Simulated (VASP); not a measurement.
Wanted: the native input for a VASP 6.6.1 run.

| Quantity | Value |
| --- | --- |
| Task | density of states |
| Functional | PBEsol |
| Potentials or basis | VASP PAW PBE potentials, release 64 (Ba_sv, Cu) |
| Cutoff | 520 eV |
| k mesh | 8 × 8 × 8 |
| Occupations | fermi-dirac, width 0.05 eV |
| Spin | no spin polarisation |
| Hubbard terms | Cu d U = 5 eV |
| k mesh for the DOS | 12 × 12 × 12 |
| Occupations for the DOS | tetrahedron |
| Further INCAR settings | ALGO = Normal; EDIFF = 1e-07 |

The system is BaCu.

```
Ba Cu
1.0
     0.00000    2.98757    2.98757
     2.98757    0.00000    2.98757
     2.98757    2.98757    0.00000
Ba Cu
1 1
Direct
  0.00000 0.00000 0.00000
  0.50000 0.50000 0.50000
```

The cell was built by a generator and needn't be a form met in nature.

One way to write it, as run:

POSCAR

```
BaCu
1.0
    0.0000000000      2.9875659200      2.9875659200
    2.9875659200      0.0000000000      2.9875659200
    2.9875659200      2.9875659200      0.0000000000
Ba Cu
1 1
Direct
    0.0000000000      0.0000000000      0.0000000000
    0.5000000000      0.5000000000      0.5000000000
```

INCAR.step1

```
SYSTEM = BaCu
  ALGO = Normal
  EDIFF = 1E-7
  ENCUT = 520
  GGA = PS
  ISIF = 2
  ISMEAR = -1
  LASPH = .True.
  LCHARG = .True.
  LDAU = .True.
  LDAUJ = 0 0
  LDAUL = -1 2
  LDAUPRINT = 1
  LDAUTYPE = 2
  LDAUU = 0 5
  LMAXMIX = 4
  LREAL = .False.
  LWAVE = .False.
  NELM = 80
  PREC = Accurate
  SIGMA = 0.05
```

KPOINTS.step1

```
k-points
0
Gamma
  8 8 8
  0 0 0
```

INCAR.step2

```
SYSTEM = BaCu
  ALGO = Normal
  EDIFF = 1E-7
  ENCUT = 520
  GGA = PS
  ICHARG = 11
  ISIF = 2
  ISMEAR = -5
  LASPH = .True.
  LCHARG = .False.
  LDAU = .True.
  LDAUJ = 0 0
  LDAUL = -1 2
  LDAUPRINT = 1
  LDAUTYPE = 2
  LDAUU = 0 5
  LMAXMIX = 4
  LORBIT = 10
  LREAL = .False.
  LWAVE = .False.
  NEDOS = 2001
  NELM = 80
  PREC = Accurate
  SIGMA = 0.05
```

KPOINTS.step2

```
k-points
0
Gamma
  12 12 12
  0 0 0
```

Potentials or basis: VASP PAW PBE potentials, release 64 (Ba_sv, Cu).

Command:

```console
$ cat potpaw_PBE.64/Ba_sv/POTCAR potpaw_PBE.64/Cu/POTCAR > POTCAR
$ cp INCAR.step1 INCAR
$ cp KPOINTS.step1 KPOINTS
$ mpirun -np 1 vasp_std > vasp.out
$ cp INCAR.step2 INCAR
$ cp KPOINTS.step2 KPOINTS
$ mpirun -np 1 vasp_std > vasp.out
```

Results of the run:

```
Valence electrons inside the program's atomic spheres : Ba 8.08; Cu 10.13
```

Caveat: U without spin polarisation on a metal has little footing; the U is typed as a test and isn't derived for this compound.

Wall time 38 s on 1 thread of Intel(R) Xeon(R) Platinum 8259CL CPU @ 2.50GHz (Skylake/Cascade Lake), on a shared host, peak memory 0.21 GiB.
